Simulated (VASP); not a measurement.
# Al2Zn (P-3m1) in VASP: further runs

Al2Zn is run at these levels: PBEsol; tasks: single point.

All numbers are computed with VASP 6.6.1; they aren't measurements. Logs are shortened: lines on timing, memory, paths and dates and some standing lists are left out, and cuts for length are marked.

### 1 The cell of the first run

Symmetry: P-3m1, No. 164, trigonal system. The conventional cell has a = 2.950 Å, b = 2.950 Å, c = 6.869 Å, α = 90.00°, β = 90.00°, γ = 120.00°. Al (site symmetry 3m) has 3 Zn at 2.83 Å and 9 Al at 2.90 to 2.95 Å within 3.7 Å. Zn (site symmetry -3m) has 6 Al at 2.83 Å and 6 Zn at 2.95 Å within 3.7 Å.

### 2 Single point, PBEsol (17.25 Å³/atom)

File INCAR:

```
SYSTEM = Al2Zn
ALGO = Fast
EDIFF = 1E-6
ENCUT = 520
GGA = PS
ISIF = 2
ISMEAR = 0
LASPH = .TRUE.
LCHARG = .FALSE.
LREAL = .FALSE.
LWAVE = .FALSE.
NBANDS = 16
NELM = 80
PREC = Accurate
SIGMA = 0.15
```

File KPOINTS:

```
k-points
0
G
  18 18 6
  0 0 0
```

File POSCAR:

```
Al2Zn
1.0
    2.9498176817      0.0000000000      0.0000000000
   -1.4749088409      2.5546170489      0.0000000000
    0.0000000000      0.0000000000      6.8689454537
Al Zn
2 1
Direct
    0.3333333333      0.6666666667      0.3290843613
    0.6666666667      0.3333333333      0.6709156387
    0.0000000000      0.0000000000      0.0000000000
```

Potentials or basis: VASP PAW PBE potentials, release 64 (Al, Zn).

Launch:

```console
$ cat potpaw_PBE.64/Al/POTCAR potpaw_PBE.64/Zn/POTCAR > POTCAR
$ mpirun -np 1 vasp_std > vasp.out
```

OUTCAR:

```text
SYSTEM = Al2Zn
   EDIFF = 1E-6
   ENCUT = 520
   GGA = PS
   ISIF = 2
   ISMEAR = 0
   LASPH = .TRUE.
   LREAL = .FALSE.
   NELM = 80
   PREC = Accurate

 ion  position               nearest neighbor table
   1  0.333  0.667  0.329-   3 2.83   3 2.83   3 2.83   2 2.90   2 2.90   2 2.90
   2  0.667  0.333  0.671-   3 2.83   3 2.83   3 2.83   1 2.90   1 2.90   1 2.90
   3  0.000  0.000  0.000-   1 2.83   2 2.83   2 2.83   1 2.83   2 2.83   1 2.83

  LATTYP: Found a hexagonal cell.
 ALAT       =     2.9498176817
 C/A-ratio  =     2.3286000000

  Lattice vectors:

 A1 = (   2.9498176817,   0.0000000000,   0.0000000000)
 A2 = (  -1.4749088409,   2.5546170489,   0.0000000000)
 A3 = (   0.0000000000,   0.0000000000,   6.8689454537)

Analysis of symmetry for initial positions (statically):
=====================================================================
 Subroutine PRICEL returns:
 Original cell was already a primitive cell.

 Routine SETGRP: Setting up the symmetry group for a
 hexagonal supercell.

 Subroutine GETGRP returns: Found 12 space group operations
 (whereof 12 operations were pure point group operations)
 out of a pool of 24 trial point group operations.

The static configuration has the point symmetry D_3d.

Analysis of symmetry for dynamics (positions and initial velocities):
=====================================================================
 Subroutine PRICEL returns:
 Original cell was already a primitive cell.

 Routine SETGRP: Setting up the symmetry group for a
 hexagonal supercell.

 Subroutine GETGRP returns: Found 12 space group operations
 (whereof 12 operations were pure point group operations)
 out of a pool of 24 trial point group operations.

The dynamic configuration has the point symmetry D_3d.

 Subroutine INISYM returns: Found 12 space group operations
 (whereof 12 operations are pure point group operations),
 and found     1 'primitive' translations

----------------------------------------------------------------------------------------

                                     Primitive cell

  volume of cell :      51.7620

  direct lattice vectors                    reciprocal lattice vectors
     2.949817682  0.000000000  0.000000000     0.339004002  0.195724052  0.000000000
    -1.474908841  2.554617049  0.000000000     0.000000000  0.391448104  0.000000000
     0.000000000  0.000000000  6.868945454     0.000000000  0.000000000  0.145582755

  length of vectors
     2.949817682  2.949817682  6.868945454     0.391448104  0.391448104  0.145582755

  position of ions in fractional coordinates (direct lattice)
     0.333333333  0.666666667  0.329084361
     0.666666667  0.333333333  0.670915639
     0.000000000  0.000000000  0.000000000

  ion indices of the primitive-cell ions
   primitive index   ion index
                 1           1
                 2           2
                 3           3

----------------------------------------------------------------------------------------

 KPOINTS: k-points

Automatic generation of k-mesh.
 Grid dimensions read from file:
 generate k-points for:   18   18    6

 Generating k-lattice:

  Cartesian coordinates                     Fractional coordinates (reciprocal lattice)
     0.018833556  0.010873558  0.000000000     0.055555556  0.000000000  0.000000000
     0.000000000  0.021747117  0.000000000     0.000000000  0.055555556  0.000000000
     0.000000000  0.000000000  0.024263792     0.000000000  0.000000000  0.166666667

  Length of vectors
     0.021747117  0.021747117  0.024263792

  Shift w.r.t. Gamma in fractional coordinates (k-lattice)
     0.000000000  0.000000000  0.000000000

 Subroutine IBZKPT returns following result:
 ===========================================

 Found    202 irreducible k-points:

 Following reciprocal coordinates:
            Coordinates               Weight
  0.000000  0.000000  0.000000      1.000000
  0.055556 -0.000000  0.000000      6.000000
  0.111111 -0.000000  0.000000      6.000000
  0.166667  0.000000  0.000000      6.000000
  0.222222  0.000000  0.000000      6.000000
  0.277778  0.000000  0.000000      6.000000
[... 16 lines left out ...]
  0.333333  0.111111  0.000000     12.000000
  0.388889  0.111111  0.000000     12.000000
 [... further k-points ...]
   k-points           NKPTS =    202   k-points in BZ     NKDIM =    202   number of bands    NBANDS=     16
   number of dos      NEDOS =    301   number of ions     NIONS =      3
   total plane-waves  NPLWV =  31104
   dimension x,y,z NGX =    24 NGY =   24 NGZ =   54
   dimension x,y,z NGXF=    48 NGYF=   48 NGZF=  108
   ions per type =               2   1
   NGX,Y,Z   is equivalent  to a cutoff of  13.53, 13.53, 13.07 a.u.
   NGXF,Y,Z  is equivalent  to a cutoff of  27.05, 27.05, 26.14 a.u.
 SYSTEM =  Al2Zn
   PREC   = accura    normal or accurate (medium, high low for compatibility)
   ISTART =      0    job   : 0-new  1-cont  2-samecut
   ICHARG =      2    charge: 1-file 2-atom 10-const
   ISPIN  =      1    spin polarized calculation?
   LNONCOLLINEAR =      F non collinear calculations
   LSORBIT =      F    spin-orbit coupling
   LASPH  =      T    aspherical Exc in radial PAW
   ENCUT  =  520.0 eV  38.22 Ry    6.18 a.u.   5.48  5.48 12.77*2*pi/ulx,y,z
   NELM   =     80;   NELMIN=  2; NELMDL= -5     # of ELM steps
   EDIFF  = 0.1E-05   stopping-criterion for ELM
   LREAL  =      F    real-space projection
   EDIFFG = 0.1E-04   stopping-criterion for IOM
   NSW    =      0    number of steps for IOM
   IBRION =     -1    ionic relax: 0-MD 1-quasi-New 2-CG
   NFREE  =      0    steps in history (QN), initial steepest desc. (CG)
   ISIF   =      2    stress and relaxation
   ISYM   =      2    0-nonsym 1-usesym 2-fastsym
   POTIM  = 0.5000    time-step for ionic-motion
   TEBEG  =    0.0;   TEEND  =   0.0 temperature during run
   PSTRESS=    0.0 pullay stress
   NELECT =      18.0000    total number of electrons
   NUPDOWN=      -1.0000    fix difference up-down
   EMIN   =  10.00;   EMAX   =-10.00  energy-range for DOS
   EFERMI =   0.00;   METHOD = LEGACY
   ISMEAR =     0;   SIGMA  =   0.15  broadening in eV -4-tet -1-fermi 0-gaus
   EFERMI_NEDOS =   21; number of points for ismear=-14 and -15
   IALGO  =     68    algorithm
   IMIX   =      4    mixing-type and parameters
     AMIX     =   0.40;   BMIX     =  1.00
     AMIX_MAG =   1.60;   BMIX_MAG =  1.00
  volume/ion in A,a.u.               =      17.25       116.44
  Fermi-wavevector in a.u.,A,eV,Ry     =   1.151230  2.175509 18.032207  1.325330
  Thomas-Fermi vector in A             =   2.287889
   LORBIT       =      0    0 simple, 1 ext, 2 COOP (PROOUT), +10 PAW based schemes
   GGA     = PS    functional components
   LHFCALC =     F    Hartree Fock is set to
   AEXX    =    0.0000 exact exchange contribution
   IVDW    =     0    specifies the selected vdW correction
   LEPSILON=     F    determine dielectric tensor
   LRPA    =     F    only Hartree local field effects (RPA)
 non-spin polarized calculation
 RMM-DIIS sequential band-by-band and
 Gauss-broadening in eV      SIGMA  =   0.15
  energy-cutoff  :      520.00
  volume of cell :       51.76
 maximum number of plane-waves:      1436
 NGX is ok and might be reduce to    24
   NGX = 11   NGY = 11   NGZ = 25

 number of electron      17.9999996 magnetization

 Free energy of the ion-electron system (eV)
  ---------------------------------------------------
  ext. energy  EPLUGINS =         0.00000000
  ---------------------------------------------------
  free energy    TOTEN  =        -9.60394145 eV

  energy without entropy =       -9.58883644  energy(sigma->0) =       -9.59638894

 E-fermi :   5.7670     XC(G=0): -10.4216

 val. band max:        5.7635357855   @ k =   0.3889   0.1667   0.0000
 cond. band min:       5.7678722082   @ k =   0.2778   0.1667   0.5000
 fundamental gap:      0.0043364227
 Fermi energy:         5.7669956260

 k-point     1 :       0.0000    0.0000    0.0000
  band No.  band energies     occupation
      1      -4.7143      2.00000
      2      -2.1401      2.00000
      3      -1.6617      2.00000
      4      -1.6383      2.00000
      5      -1.6383      2.00000
      6      -1.4147      2.00000
[... 8 lines left out ...]
     15      18.5100      0.00000
     16      18.5393      0.00000

 k-point     2 :       0.0556   -0.0000    0.0000
  band No.  band energies     occupation
      1      -4.6441      2.00000
      2      -2.1057      2.00000
      3      -1.6944      2.00000
      4      -1.6387      2.00000
      5      -1.6258      2.00000
      6      -1.4171      2.00000
[... 8 lines left out ...]
     15      17.1565      0.00000
     16      17.7273      0.00000

 k-point     3 :       0.1111   -0.0000    0.0000
  band No.  band energies     occupation
      1      -4.4342      2.00000
      2      -2.0171      2.00000
      3      -1.7430      2.00000
      4      -1.6519      2.00000
      5      -1.5898      2.00000
      6      -1.4241      2.00000
[... 8 lines left out ...]
     15      16.7338      0.00000
     16      16.7926      0.00000

 k-point     4 :       0.1667    0.0000    0.0000
  band No.  band energies     occupation
      1      -4.0872      2.00000
      2      -1.9193      2.00000
      3      -1.7871      2.00000
      4      -1.6609      2.00000
      5      -1.5343      2.00000
      6      -1.4345      2.00000
[... 8 lines left out ...]
     15      15.4043      0.00000
     16      16.0624      0.00000

 k-point     5 :       0.2222    0.0000    0.0000
  band No.  band energies     occupation
      1      -3.6092      2.00000
      2      -1.8851      2.00000
      3      -1.8165      2.00000
      4      -1.6251      2.00000
      5      -1.4707      2.00000
      6      -1.4415      2.00000
[... 8 lines left out ...]
     15      14.6407      0.00000
     16      15.4384      0.00000

 k-point     6 :       0.2778    0.0000    0.0000
  band No.  band energies     occupation
      1      -3.0173      2.00000
      2      -1.9124      2.00000
      3      -1.8416      2.00000
      4      -1.5293      2.00000
      5      -1.4665      2.00000
      6      -1.3839      2.00000
[... 8 lines left out ...]
     15      14.0440      0.00000
     16      14.9280      0.00000

 k-point     7 :       0.3333    0.0000    0.0000
  band No.  band energies     occupation
      1      -2.3844      2.00000
      2      -1.9343      2.00000
      3      -1.8679      2.00000
      4      -1.4790      2.00000
      5      -1.3575      2.00000
      6      -1.3118      2.00000
[... 8 lines left out ...]
     15      13.5665      0.00000
     16      14.5318      0.00000

 k-point     8 :       0.3889    0.0000    0.0000
  band No.  band energies     occupation
      1      -2.0685      2.00000
      2      -1.9119      2.00000
      3      -1.7848      2.00000
      4      -1.4897      2.00000
      5      -1.2512      2.00000
      6      -0.8952      2.00000
[... 8 lines left out ...]
     15      13.1909      0.00000
     16      14.2494      0.00000

 k-point     9 :       0.4444    0.0000    0.0000
  band No.  band energies     occupation
      1      -2.0579      2.00000
      2      -1.9242      2.00000
      3      -1.6552      2.00000
      4      -1.4968      2.00000
      5      -1.2110      2.00000
      6      -0.0118      2.00000
[... 8 lines left out ...]
     15      12.8748      0.00000
     16      14.0802      0.00000
[... 172 lines left out ...]
 k-point    19 :       0.1111    0.1111    0.0000
  band No.  band energies     occupation
      1      -3.8808      2.00000
      2      -1.8579      2.00000
      3      -1.8094      2.00000
      4      -1.6939      2.00000
      5      -1.4904      2.00000
      6      -1.4441      2.00000
[... 8 lines left out ...]
     15      14.7233      0.00000
     16      14.7979      0.00000

 k-point    20 :       0.1667    0.1111    0.0000
  band No.  band energies     occupation
      1      -3.4069      2.00000
      2      -1.8491      2.00000
      3      -1.7922      2.00000
      4      -1.6970      2.00000
      5      -1.4687      2.00000
      6      -1.4061      2.00000
[... 8 lines left out ...]
     15      13.2211      0.00000
     16      13.9874      0.00000

 k-point    21 :       0.2222    0.1111    0.0000
  band No.  band energies     occupation
      1      -2.8241      2.00000
      2      -1.8854      2.00000
      3      -1.8057      2.00000
      4      -1.6203      2.00000
      5      -1.4872      2.00000
      6      -1.3140      2.00000
[... 8 lines left out ...]
     15      12.5330      0.00000
     16      13.3472      0.00000

 k-point    22 :       0.2778    0.1111    0.0000
  band No.  band energies     occupation
      1      -2.2208      2.00000
      2      -1.9093      2.00000
      3      -1.8312      2.00000
      4      -1.5203      2.00000
      5      -1.4888      2.00000
      6      -1.1593      2.00000
[... 8 lines left out ...]
     15      12.0830      0.00000
     16      12.8487      0.00000

 k-point    23 :       0.3333    0.1111    0.0000
  band No.  band energies     occupation
      1      -1.9894      2.00000
      2      -1.8810      2.00000
      3      -1.7446      2.00000
      4      -1.5267      2.00000
      5      -1.3668      2.00000
      6      -0.6932      2.00000
[... 8 lines left out ...]
     15      11.8061      0.00000
     16      12.5166      0.00000

 k-point    24 :       0.3889    0.1111    0.0000
  band No.  band energies     occupation
      1      -1.9957      2.00000
      2      -1.8897      2.00000
      3      -1.6379      2.00000
      4      -1.5372      2.00000
      5      -1.2975      2.00000
      6       0.1983      2.00000
[... 8 lines left out ...]
     15      12.2245      0.00000
     16      12.6335      0.00000

 [... further k-points ...]

------------------------ aborting loop because EDIFF is reached ----------------------------------------

  FORCE on cell =-STRESS in cart. coord.  units (eV):
  Direction    XX          YY          ZZ          XY          YZ          ZX
  --------------------------------------------------------------------------------------
  -------------------------------------------------------------------------------------
  Total       -2.1173680     -2.1173680     -2.0627058      0.0000000     -0.0000000      0.0000000
  in kB      -65.5384072    -65.5384072    -63.8464609      0.0000000     -0.0000000      0.0000000
  external PRESSURE =     -64.9744251 kB  Pullay stress =       0.0000000 kB

 VOLUME and BASIS-vectors are now :
 -----------------------------------------------------------------------------
  energy-cutoff  :      520.00
  volume of cell :       51.76
      direct lattice vectors                 reciprocal lattice vectors
     2.949817682  0.000000000  0.000000000     0.339004002  0.195724052  0.000000000
    -1.474908841  2.554617049  0.000000000     0.000000000  0.391448104  0.000000000
     0.000000000  0.000000000  6.868945454     0.000000000  0.000000000  0.145582755

 POSITION                                       TOTAL-FORCE (eV/Angst)
 -----------------------------------------------------------------------------------
     -0.00000      1.70308      2.26046         0.000000     -0.000000     -0.007025
      1.47491      0.85154      4.60848        -0.000000     -0.000000      0.007025
      0.00000      0.00000      0.00000         0.000000      0.000000      0.000000
 -----------------------------------------------------------------------------------
    total drift:                                0.000000      0.000000      0.000000

  FREE ENERGIE OF THE ION-ELECTRON SYSTEM (eV)
  ---------------------------------------------------
  free  energy   TOTEN  =        -9.6039414479 eV

  energy  without entropy=       -9.5888364385  energy(sigma->0) =       -9.59638894
```

Run time: 2 min. Hardware: 1 thread of Intel Xeon Platinum 8488C (Sapphire Rapids), shared host; peak memory 0.3 GiB.

Results:

| Item | Value |
| --- | --- |
| Free energy | -9.6039 eV |
| Pressure | -6.5 GPa |
| Largest force | 0.007 eV/Å |
| Band gap on the k mesh | zero (bands 9 and 10 overlap by 4.10 eV) |

Forces in eV/Å, atoms in the order of the input:
```
Al   0.000  0.000 -0.007
Al   0.000  0.000  0.007
Zn   0.000  0.000  0.000
```

Caveat: the cell stands under tension; the PAW data sets were made with another functional, which shifts forces and pressure a little.

(Part 1 of 2 ends here.)

The gap in the log of VASP goes by the Fermi energy; the results here count the filled bands.